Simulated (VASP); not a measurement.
A run of VASP 6.6.1:

The input INCAR:

```
PREC = Accurate ; ENCUT = 520
EDIFF = 1E-7 ; ISMEAR = 0
SIGMA = 0.1 ; LREAL = F
LASPH = T ; NELM = 100
ALGO = Normal ; ISIF = 2
LWAVE = F ; LCHARG = F
GGA = PE ; NBANDS = 30
```

KPOINTS

```
regular mesh
0
Gamma
  4 4 4
```

File POSCAR:

```
SnPt3
1.0
    4.0292790000      0.0000000000      0.0000000000
    0.0000000000      4.0292790000      0.0000000000
    0.0000000000      0.0000000000      4.0292790000
Sn Pt
1 3
Direct
    0.0000000000      0.0000000000      0.0000000000
    0.5000000000      0.5000000000      0.0000000000
    0.5000000000      0.0000000000      0.5000000000
    0.0000000000      0.5000000000      0.5000000000
```

Potentials or basis: VASP PAW PBE potentials, release 64 (Sn_d, Pt).

Launch:

```console
$ cat potpaw_PBE.64/Sn_d/POTCAR potpaw_PBE.64/Pt/POTCAR > POTCAR
$ mpirun -np 1 vasp_std > vasp.out
```

Hardware: 1 thread of Intel(R) Xeon(R) Platinum 8488C (Sapphire Rapids), with other jobs on the host.

**Question.** Estimate the wall time of this run.

**Answer.** Run time: 16 s on 1 thread of Intel(R) Xeon(R) Platinum 8488C (Sapphire Rapids), on a shared host, peak memory 0.16 GiB. Counts: scf iterations 13, k points 10.
